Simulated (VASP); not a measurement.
# YB6 with LDA: from relaxation to properties, part 4 of 6

Wanted: the relaxed cell of YB6 and its properties. The start is a cell from a database of measured crystal structures.

VASP 6.6.1; LDA; plane waves and PAW (Y_sv, B).

Still holding for the runs below: This run has no spin polarisation. Its electron count is odd, so without a moment it is a metal by construction.

So far. Step 5 (Band structure (LDA)): Of the bands kept, 1 crosses the Fermi level on this path. Step 6 (Density of states (LDA)): The finer mesh and the other smearing move the Fermi level by -0.02 eV from the 6×6×6 run, a small shift, which tests the Fermi level alone. Of the states within 0.3 eV of the Fermi level, the largest shares in the PAW spheres are Y d 33 % and B p 23 %. The rest lies in smaller channels or between the spheres.

The database entry behind the starting cell differs from later determinations by our own check (about 0.3 % long, ideal inner coordinate), so it need not match the best structure at ambient conditions.

## 7. Zone-centre phonons (LDA)

Zone-centre modes test whether the atoms sit at a minimum within this cell. IBRION = 8 takes the force constants from linear response, which needs tightly converged orbitals.

The input, INCAR:

```
SYSTEM = YB6
PREC = Accurate
ENCUT = 420
EDIFF = 1E-08
NELM = 100
ISMEAR = 1
SIGMA = 0.2
LREAL = .FALSE.
ALGO = Normal
GGA = CA
NBANDS = 21
LASPH = .TRUE.
LORBIT = 11
LWAVE = .FALSE.
LCHARG = .FALSE.
KPAR = 4
IBRION = 8
ISIF = 2
```

The input, POSCAR:

```
YB6
1.0
    4.0430313235      0.0000000000      0.0000000000
    0.0000000000      4.0430313235      0.0000000000
    0.0000000000      0.0000000000      4.0430313235
Y B
1 6
Direct
    0.0000000000      0.0000000000      0.0000000000
    0.1990281892      0.5000000000      0.5000000000
    0.5000000000      0.1990281892      0.5000000000
    0.8009718108      0.5000000000      0.5000000000
    0.5000000000      0.8009718108      0.5000000000
    0.5000000000      0.5000000000      0.1990281892
    0.5000000000      0.5000000000      0.8009718108
```

The input, KPOINTS:

```
Automatic mesh
0
Gamma
8 8 8
0 0 0
```

Potentials, in the order of the species: Y_sv and B (LDA family, release 64).

The run is started by

```bash
$ mpirun -np 4 vasp_std
```

Output:

```text
[... set-up lines as in an earlier step ...]
 entering main loop
       N       E                     dE             d eps       ncg     rms          rms(c)
DAV:   1     0.692033917118E+02    0.69203E+02   -0.12449E+04  1470   0.110E+03
DAV:   2    -0.598171634975E+02   -0.12902E+03   -0.12472E+03  1872   0.239E+02
DAV:   3    -0.643407298380E+02   -0.45236E+01   -0.44841E+01  2255   0.390E+01
DAV:   4    -0.644089124474E+02   -0.68183E-01   -0.68012E-01  2044   0.436E+00
DAV:   5    -0.644104487135E+02   -0.15363E-02   -0.15360E-02  2131   0.497E-01    0.156E+01
DAV:   6    -0.555887875428E+02    0.88217E+01   -0.14185E+01  1906   0.232E+01    0.139E+01
DAV:   7    -0.546578320624E+02    0.93096E+00   -0.75820E+00  2010   0.124E+01    0.128E+01
DAV:   8    -0.550536313726E+02   -0.39580E+00   -0.33916E+00  1772   0.957E+00    0.367E+00
DAV:   9    -0.546265676242E+02    0.42706E+00   -0.15885E+00  1696   0.631E+00    0.309E-01
DAV:  10    -0.546318132587E+02   -0.52456E-02   -0.83949E-02  1892   0.157E+00    0.961E-01
DAV:  11    -0.546318623045E+02   -0.49046E-04   -0.19915E-03  1897   0.245E-01    0.468E-01
DAV:  12    -0.546315477509E+02    0.31455E-03   -0.95230E-04  1868   0.168E-01    0.195E-01
DAV:  13    -0.546315235567E+02    0.24194E-04   -0.13292E-04  1866   0.705E-02    0.394E-02
DAV:  14    -0.546315248159E+02   -0.12592E-05   -0.61295E-06  1864   0.156E-02    0.390E-02
DAV:  15    -0.546315232316E+02    0.15843E-05   -0.44968E-06  2220   0.111E-02    0.129E-02
DAV:  16    -0.546315230766E+02    0.15496E-06   -0.46556E-07  1975   0.375E-03    0.794E-03
DAV:  17    -0.546315230437E+02    0.32893E-07   -0.10083E-07  2213   0.173E-03    0.160E-03
DAV:  18    -0.546315230433E+02    0.39404E-09   -0.53010E-09  1130   0.437E-04
   1 F= -.54631523E+02 E0= -.54631784E+02  d E =0.783308E-03
 Linear response reoptimize wavefunctions to high precision
DAV:   1    -0.546315230428E+02    0.56843E-09   -0.20442E-09  1278   0.277E-04
DAV:   2    -0.546315230428E+02   -0.40473E-10   -0.36896E-10  1070   0.114E-04
 Linear response DOF=           3
 Linear response progress:
  Degree of freedom:   1/  3
       N       E                     dE             d eps       ncg     rms          rms(c)
RMM:   1    -0.293713050104E+00   -0.29371E+00    0.28748E+00  3848   0.921E+00
RMM:   2    -0.284940937648E+00    0.87721E-02   -0.10918E-01  4983   0.152E+00    0.240E-01
RMM:   3    -0.286182550742E+00   -0.12416E-02   -0.90767E-03  5589   0.405E-01    0.185E-01
RMM:   4    -0.286379356127E+00   -0.19681E-03   -0.14353E-03  6576   0.143E-01    0.789E-02
RMM:   5    -0.286412911268E+00   -0.33555E-04   -0.21305E-04  6817   0.490E-02    0.103E-02
RMM:   6    -0.286410421107E+00    0.24902E-05   -0.45541E-05  7141   0.179E-02    0.625E-03
RMM:   7    -0.286372158913E+00    0.38262E-04   -0.14443E-05  7060   0.922E-03    0.192E-03
RMM:   8    -0.286360967028E+00    0.11192E-04   -0.10144E-05  7127   0.447E-03    0.477E-04
RMM:   9    -0.286358538195E+00    0.24288E-05   -0.14384E-05  7361   0.257E-03    0.268E-04
RMM:  10    -0.286358483001E+00    0.55194E-07   -0.14707E-05  7495   0.163E-03    0.113E-04
RMM:  11    -0.286358728580E+00   -0.24558E-06   -0.10967E-05  7882   0.113E-03    0.160E-04
RMM:  12    -0.286358127833E+00    0.60075E-06   -0.89199E-06  7447   0.854E-04    0.303E-04
RMM:  13    -0.286359323166E+00   -0.11953E-05   -0.66958E-06  7141   0.711E-04    0.114E-04
RMM:  14    -0.286361592785E+00   -0.22696E-05   -0.47914E-06  7248   0.609E-04    0.229E-04
RMM:  15    -0.286361651563E+00   -0.58777E-07   -0.31663E-06  7514   0.463E-04    0.184E-04
RMM:  16    -0.286361442078E+00    0.20948E-06   -0.28311E-06  7040   0.399E-04    0.787E-05
RMM:  17    -0.286361902956E+00   -0.46088E-06   -0.26099E-06  7124   0.338E-04    0.760E-05
RMM:  18    -0.286361851408E+00    0.51548E-07   -0.20198E-06  7418   0.295E-04    0.168E-05
RMM:  19    -0.286361906204E+00   -0.54796E-07   -0.17320E-06  8008   0.252E-04    0.786E-06
RMM:  20    -0.286362006461E+00   -0.10026E-06   -0.14125E-06  7691   0.221E-04    0.113E-05
RMM:  21    -0.286362094629E+00   -0.88168E-07   -0.10981E-06  7290   0.197E-04    0.128E-05
RMM:  22    -0.286362187050E+00   -0.92421E-07   -0.91279E-07  7397   0.178E-04    0.113E-05
RMM:  23    -0.286361884892E+00    0.30216E-06   -0.71040E-07  7626   0.169E-04    0.498E-05
RMM:  24    -0.286361987839E+00   -0.10295E-06   -0.66009E-07  6751   0.149E-04    0.451E-05
RMM:  25    -0.286362303659E+00   -0.31582E-06   -0.49385E-07  8229   0.145E-04    0.161E-05
RMM:  26    -0.286362504427E+00   -0.20077E-06   -0.38284E-07  7886   0.132E-04    0.911E-07
RMM:  27    -0.286362471099E+00    0.33328E-07   -0.29027E-07  6810   0.119E-04    0.720E-06
RMM:  28    -0.286362530205E+00   -0.59106E-07   -0.28077E-07  7050   0.113E-04    0.426E-06
RMM:  29    -0.286362497273E+00    0.32933E-07   -0.21224E-07  5592   0.106E-04    0.102E-05
RMM:  30    -0.286362546324E+00   -0.49051E-07   -0.19824E-07  6044   0.102E-04    0.764E-06
RMM:  31    -0.286362596810E+00   -0.50486E-07   -0.14954E-07  7171   0.979E-05    0.429E-06
RMM:  32    -0.286362650366E+00   -0.53557E-07   -0.12933E-07  7175   0.942E-05    0.766E-07
RMM:  33    -0.286362689219E+00   -0.38852E-07   -0.94287E-08  6702   0.907E-05    0.193E-06
RMM:  34    -0.286362691673E+00   -0.24544E-08   -0.86093E-08  4893   0.873E-05    0.981E-07
 first order change of Fermi-energy   0.60920E-05
 force on displaced ion       1 direction 1 :  -1.794  -0.000  -0.000
 Linear response progress:
  Degree of freedom:   2/  3
       N       E                     dE             d eps       ncg     rms          rms(c)
RMM:   1    -0.600605828635E-01   -0.60061E-01    0.29242E-02  7625   0.119E+00
RMM:   2    -0.543487096543E-01    0.57119E-02   -0.65342E-03  5800   0.315E-01    0.252E-01
RMM:   3    -0.532000256359E-01    0.11487E-02   -0.42639E-03  5311   0.242E-01    0.106E-01
RMM:   4    -0.535622937218E-01   -0.36227E-03   -0.10683E-03  5746   0.116E-01    0.357E-02
RMM:   5    -0.537159732101E-01   -0.15368E-03   -0.13423E-04  6125   0.400E-02    0.116E-02
RMM:   6    -0.537628390790E-01   -0.46866E-04   -0.32797E-05  6368   0.158E-02    0.318E-03
RMM:   7    -0.537554016553E-01    0.74374E-05   -0.78910E-06  6563   0.744E-03    0.782E-04
RMM:   8    -0.537569985570E-01   -0.15969E-05   -0.13249E-06  6882   0.288E-03    0.182E-04
RMM:   9    -0.537570441254E-01   -0.45568E-07   -0.10035E-06  7132   0.127E-03    0.921E-05
RMM:  10    -0.537569917311E-01    0.52394E-07    0.15094E-07  7272   0.624E-04    0.442E-05
RMM:  11    -0.537571349797E-01   -0.14325E-06   -0.95913E-08  7321   0.347E-04    0.205E-05
RMM:  12    -0.537571346173E-01    0.36247E-09    0.25165E-07  7357   0.212E-04    0.169E-05
RMM:  13    -0.537572044630E-01   -0.69846E-07    0.17103E-07  7308   0.144E-04    0.656E-06
RMM:  14    -0.537572029596E-01    0.15034E-08    0.17375E-07  7525   0.104E-04    0.815E-06
RMM:  15    -0.537572150694E-01   -0.12110E-07    0.14149E-07  7381   0.798E-05    0.452E-06
RMM:  16    -0.537571962030E-01    0.18866E-07    0.18464E-07  6977   0.683E-05    0.113E-05
RMM:  17    -0.537572085573E-01   -0.12354E-07    0.15528E-07  6933   0.583E-05    0.118E-05
RMM:  18    -0.537572281576E-01   -0.19600E-07    0.13464E-07  6689   0.558E-05    0.822E-06
RMM:  19    -0.537572413317E-01   -0.13174E-07    0.18362E-07  6899   0.512E-05    0.581E-06
RMM:  20    -0.537572417776E-01   -0.44585E-09    0.15647E-07  6031   0.460E-05    0.639E-06
RMM:  21    -0.537572411014E-01    0.67623E-09    0.14262E-07  4526   0.438E-05    0.710E-06
RMM:  22    -0.537572421740E-01   -0.10727E-08    0.11461E-07  4758   0.427E-05    0.727E-06
RMM:  23    -0.537572398467E-01    0.23273E-08    0.16000E-07  5278   0.421E-05    0.855E-06
RMM:  24    -0.537572374105E-01    0.24362E-08    0.14957E-07  5911   0.417E-05    0.980E-06
RMM:  25    -0.537572373263E-01    0.84187E-10    0.12992E-07  3910   0.404E-05    0.100E-05
RMM:  26    -0.537572374903E-01   -0.16401E-09    0.16541E-07  3760   0.401E-05    0.102E-05
 first order change of Fermi-energy   0.18872E+00
 force on displaced ion       2 direction 1 : -43.508  -0.000  -0.000
 Linear response progress:
  Degree of freedom:   3/  3
       N       E                     dE             d eps       ncg     rms          rms(c)
RMM:   1    -0.525108261204E-01   -0.52511E-01    0.58656E-03 17838   0.109E+00
RMM:   2    -0.470739016402E-01    0.54369E-02   -0.42328E-03 13127   0.285E-01    0.174E-01
RMM:   3    -0.466395519568E-01    0.43435E-03   -0.17324E-03 12680   0.163E-01    0.831E-02
RMM:   4    -0.469569538552E-01   -0.31740E-03   -0.67258E-04 13204   0.977E-02    0.210E-02
RMM:   5    -0.470166447858E-01   -0.59691E-04   -0.68953E-05 14074   0.320E-02    0.645E-03
RMM:   6    -0.470440553357E-01   -0.27411E-04   -0.15425E-05 14400   0.132E-02    0.282E-03
RMM:   7    -0.470197649547E-01    0.24290E-04   -0.44091E-06 14358   0.727E-03    0.493E-04
RMM:   8    -0.470217276937E-01   -0.19627E-05   -0.35029E-06 15811   0.247E-03    0.204E-04
RMM:   9    -0.470214328451E-01    0.29485E-06   -0.15223E-06 16561   0.105E-03    0.806E-05
RMM:  10    -0.470218757864E-01   -0.44294E-06   -0.91935E-07 16291   0.552E-04    0.477E-05
RMM:  11    -0.470218038578E-01    0.71929E-07   -0.45512E-07 16956   0.305E-04    0.141E-05
RMM:  12    -0.470218237438E-01   -0.19886E-07   -0.35089E-07 16934   0.182E-04    0.134E-05
RMM:  13    -0.470218184901E-01    0.52537E-08   -0.14202E-07 17111   0.122E-04    0.372E-06
RMM:  14    -0.470218059106E-01    0.12579E-07   -0.10819E-07 16715   0.883E-05    0.557E-06
RMM:  15    -0.470218068072E-01   -0.89658E-09   -0.42549E-08 16555   0.687E-05    0.268E-06
 first order change of Fermi-energy  -0.66342E-05
 force on displaced ion       2 direction 2 :  -0.001 -14.132   0.000
 Linear response finished
```

It took 2.5 min on 4 MPI ranks of Intel Xeon 6975P-C (Granite Rapids), shared host; peak memory 1.9 GiB; 9.9 min of CPU time.

OUTCAR, selected parts (step 7):

```text
   k-points           NKPTS =     35   k-points in BZ     NKDIM =     35   number of bands    NBANDS=     21

   NELECT =      29.0000    total number of electrons

  Total       -0.0281731     -0.0281731     -0.0281731     -0.0000000      0.0000000     -0.0000000
  in kB       -0.6830054     -0.6830054     -0.6830054     -0.0000000      0.0000000     -0.0000000
  external PRESSURE =      -0.6830054 kB  Pullay stress =       0.0000000 kB

 POSITION                                       TOTAL-FORCE (eV/Angst)
 -----------------------------------------------------------------------------------
      0.00000      0.00000      0.00000        -0.000000      0.000000     -0.000000
      0.80468      2.02152      2.02152        -0.022434      0.000000     -0.000000
      2.02152      0.80468      2.02152        -0.000000     -0.022434     -0.000000
      3.23835      2.02152      2.02152         0.022434      0.000000     -0.000000
      2.02152      3.23835      2.02152        -0.000000      0.022434     -0.000000
      2.02152      2.02152      0.80468         0.000000      0.000000     -0.022434
      2.02152      2.02152      3.23835         0.000000      0.000000      0.022434
 -----------------------------------------------------------------------------------
    total drift:                                0.000000     -0.000000     -0.000000

 Eigenvectors and eigenvalues of the dynamical matrix
 ----------------------------------------------------

   1 f  =   41.688095 THz   261.934027 2PiTHz 1390.565173 cm-1   172.408031 meV
             X         Y         Z           dx          dy          dz
      0.000000  0.000000  0.000000     0.000000    0.000000    0.000000
      0.804677  2.021516  2.021516    -0.408248   -0.000000    0.000000
      2.021516  0.804677  2.021516     0.000000   -0.408248    0.000000
      3.238354  2.021516  2.021516     0.408248    0.000000    0.000000
      2.021516  3.238354  2.021516    -0.000000    0.408248    0.000000
      2.021516  2.021516  0.804677     0.000000    0.000000   -0.408248
      2.021516  2.021516  3.238354    -0.000000   -0.000000    0.408248

   2 f  =   36.906610 THz   231.891068 2PiTHz 1231.071986 cm-1   152.633405 meV
             X         Y         Z           dx          dy          dz
      0.000000  0.000000  0.000000    -0.000000    0.000000   -0.000000
      0.804677  2.021516  2.021516     0.500000   -0.000000   -0.000000
      2.021516  0.804677  2.021516     0.000000   -0.500000   -0.000000
      3.238354  2.021516  2.021516    -0.500000    0.000000   -0.000000
      2.021516  3.238354  2.021516     0.000000    0.500000    0.000000
      2.021516  2.021516  0.804677     0.000000    0.000000   -0.000000
      2.021516  2.021516  3.238354     0.000000    0.000000    0.000000

   3 f  =   36.906610 THz   231.891068 2PiTHz 1231.071986 cm-1   152.633405 meV
             X         Y         Z           dx          dy          dz
      0.000000  0.000000  0.000000     0.000000    0.000000    0.000000
      0.804677  2.021516  2.021516    -0.288675   -0.000000    0.000000
      2.021516  0.804677  2.021516     0.000000   -0.288675    0.000000
      3.238354  2.021516  2.021516     0.288675    0.000000    0.000000
      2.021516  3.238354  2.021516    -0.000000    0.288675    0.000000
      2.021516  2.021516  0.804677     0.000000    0.000000    0.577350
      2.021516  2.021516  3.238354    -0.000000    0.000000   -0.577350

   4 f  =   26.978092 THz   169.508351 2PiTHz  899.892282 cm-1   111.572373 meV
             X         Y         Z           dx          dy          dz
      0.000000  0.000000  0.000000     0.005006   -0.008273   -0.000000
      0.804677  2.021516  2.021516     0.296481    0.250879    0.000000
      2.021516  0.804677  2.021516    -0.151803   -0.489983   -0.000000
      3.238354  2.021516  2.021516     0.296481    0.250879    0.000000
      2.021516  3.238354  2.021516    -0.151803   -0.489983    0.000000
      2.021516  2.021516  0.804677    -0.151803    0.250879   -0.000000
[...]
2.021516  2.021516  0.804677     0.248071    0.150104   -0.085450
      2.021516  2.021516  3.238354     0.248071    0.150104   -0.085450

   7 f  =   22.146694 THz   139.151779 2PiTHz  738.734179 cm-1    91.591324 meV
             X         Y         Z           dx          dy          dz
      0.000000  0.000000  0.000000    -0.000000    0.000000   -0.000000
      0.804677  2.021516  2.021516    -0.000000    0.188132   -0.243016
      2.021516  0.804677  2.021516     0.188132   -0.000000    0.394398
      3.238354  2.021516  2.021516     0.000000   -0.188132    0.243016
      2.021516  3.238354  2.021516    -0.188132   -0.000000   -0.394398
      2.021516  2.021516  0.804677    -0.243016    0.394398   -0.000000
      2.021516  2.021516  3.238354     0.243016   -0.394398   -0.000000

   8 f  =   22.146694 THz   139.151779 2PiTHz  738.734179 cm-1    91.591324 meV
             X         Y         Z           dx          dy          dz
      0.000000  0.000000  0.000000     0.000000    0.000000    0.000000
      0.804677  2.021516  2.021516     0.000000    0.462605    0.075980
      2.021516  0.804677  2.021516     0.462605   -0.000000   -0.173851
      3.238354  2.021516  2.021516     0.000000   -0.462605   -0.075980
      2.021516  3.238354  2.021516    -0.462605   -0.000000    0.173851
      2.021516  2.021516  0.804677     0.075980   -0.173851    0.000000
      2.021516  2.021516  3.238354    -0.075980    0.173851    0.000000

   9 f  =   22.146694 THz   139.151779 2PiTHz  738.734179 cm-1    91.591324 meV
             X         Y         Z           dx          dy          dz
      0.000000  0.000000  0.000000    -0.000000   -0.000000   -0.000000
      0.804677  2.021516  2.021516    -0.000000    0.024565    0.430314
      2.021516  0.804677  2.021516     0.024565   -0.000000    0.253429
      3.238354  2.021516  2.021516    -0.000000   -0.024565   -0.430314
      2.021516  3.238354  2.021516    -0.024565   -0.000000   -0.253429
      2.021516  2.021516  0.804677     0.430314    0.253429    0.000000
      2.021516  2.021516  3.238354    -0.430314   -0.253429    0.000000

  10 f  =   16.685000 THz   104.834950 2PiTHz  556.551708 cm-1    69.003586 meV
             X         Y         Z           dx          dy          dz
      0.000000  0.000000  0.000000     0.000000   -0.000000   -0.000000
      0.804677  2.021516  2.021516    -0.000000    0.480649   -0.032607
      2.021516  0.804677  2.021516    -0.480649   -0.000000    0.133842
      3.238354  2.021516  2.021516    -0.000000   -0.480649    0.032607
      2.021516  3.238354  2.021516     0.480649    0.000000   -0.133842
      2.021516  2.021516  0.804677     0.032607   -0.133842    0.000000
      2.021516  2.021516  3.238354    -0.032607    0.133842    0.000000

  11 f  =   16.685000 THz   104.834950 2PiTHz  556.551708 cm-1    69.003586 meV
             X         Y         Z           dx          dy          dz
      0.000000  0.000000  0.000000     0.000000   -0.000000    0.000000
      0.804677  2.021516  2.021516    -0.000000    0.098772   -0.257055
      2.021516  0.804677  2.021516    -0.098772    0.000000   -0.417333
      3.238354  2.021516  2.021516    -0.000000   -0.098772    0.257055
      2.021516  3.238354  2.021516     0.098772   -0.000000    0.417333
      2.021516  2.021516  0.804677     0.257055    0.417333    0.000000
      2.021516  2.021516  3.238354    -0.257055   -0.417333    0.000000

  12 f  =   16.685000 THz   104.834950 2PiTHz  556.551708 cm-1    69.003586 meV
             X         Y         Z           dx          dy          dz
      0.000000  0.000000  0.000000    -0.000000    0.000000    0.000000
      0.804677  2.021516  2.021516    -0.000000    0.096025    0.427621
      2.021516  0.804677  2.021516    -0.096025   -0.000000   -0.240665
      3.238354  2.021516  2.021516     0.000000   -0.096025   -0.427621
    [... 91 further lines ...]
      2.021516  2.021516  0.804677    -0.029915    0.014045   -0.263515
      2.021516  2.021516  3.238354    -0.029915    0.014045   -0.263515

 ELASTIC MODULI CONTR FROM IONIC RELAXATION (kBar)
 Direction    XX          YY          ZZ          XY          YZ          ZX
 --------------------------------------------------------------------------------
 XX         -32.2019    -28.6834    -28.6834      0.0000     -0.0000     -0.0000
 YY         -28.6834    -32.2019    -28.6834     -0.0000      0.0000     -0.0000
 ZZ         -28.6834    -28.6834    -32.2019      0.0000     -0.0000     -0.0000
 XY           0.0000      0.0000      0.0000   -700.7267     -0.0000      0.0000
 YZ          -0.0000      0.0000     -0.0000     -0.0000   -700.7267      0.0000
 ZX          -0.0000     -0.0000     -0.0000      0.0000      0.0000   -700.7267
 --------------------------------------------------------------------------------

[... 7 parts as in an earlier step ...]

[... 3 further parts left out ...]
```

Energies printed during the response cycles are not total energies of the cell.

This step gave:

* bands: 21
* pressure of the cell: -0.06830 GPa
* largest force of the cell: 0.02243 eV/Å
* Fermi energy: 6.769 eV

Modes at Γ, with each element's share of the kinetic energy:

```csv
mode,frequency (cm⁻¹),symmetry,Y %,B %
1,-0.2,acoustic,58,42
2,-0.2,acoustic,58,42
3,-0.2,acoustic,58,42
4,113.1,T1u,42,58
5,113.1,T1u,42,58
6,113.1,T1u,42,58
7,532.0,T2u,0,100
8,532.0,T2u,0,100
9,532.0,T2u,0,100
10,556.6,T1g,0,100
11,556.6,T1g,0,100
12,556.6,T1g,0,100
13,738.7,T2g,0,100
14,738.7,T2g,0,100
15,738.7,T2g,0,100
16,899.9,T1u,0,100
17,899.9,T1u,0,100
18,899.9,T1u,0,100
19,1231.1,Eg,0,100
20,1231.1,Eg,0,100
21,1390.6,A1g,0,100
```

Displacements in mode 4 (113.1 cm⁻¹), the largest set to 1:
```
Y1   0.06 -0.39  0.71
B2  -0.09  0.52 -0.96
B3  -0.08  0.54 -0.96
B4  -0.09  0.52 -0.96
B5  -0.08  0.54 -0.96
B6  -0.08  0.52 -1.00
B7  -0.08  0.52 -1.00
```

Displacements in mode 21 (1390.6 cm⁻¹), the largest set to 1:
```
Y1   0.00  0.00  0.00
B2  -1.00  0.00  0.00
B3   0.00 -1.00  0.00
B4   1.00  0.00  0.00
B5   0.00  1.00  0.00
B6   0.00  0.00 -1.00
B7   0.00  0.00  1.00
```

The three acoustic modes lie within 0.2 cm⁻¹ of zero, and all others are real. By the characters of their eigenvectors the optical modes sort into (cm⁻¹) Raman active: T2g 739, Eg 1231, A1g 1391; infrared active: T1u 113, T1u 900; silent: T2u 532, T1g 557. With a centre of inversion no mode is active in both.

(Continued in part 5 of 6.)

[Lines on the potential files, build, host, timing and source positions are cut from VASP's logs without a mark.]

[Logs are printed without paths, hosts, clocks, repeated set-up lines and the standing remarks that a program may print on its own settings, such as how far it seeks lower states.]

[Hosts, paths, dates, database ids (printed as entryN), source tags and the programs' standing remarks are cut or masked in the printed files.]

[A measured line is paired with the nearest computed mode of its activity, which favours agreement.]

[In band tables of VASP the shares of atoms and orbitals are scaled to a sum of 1 inside the atoms' spheres.]
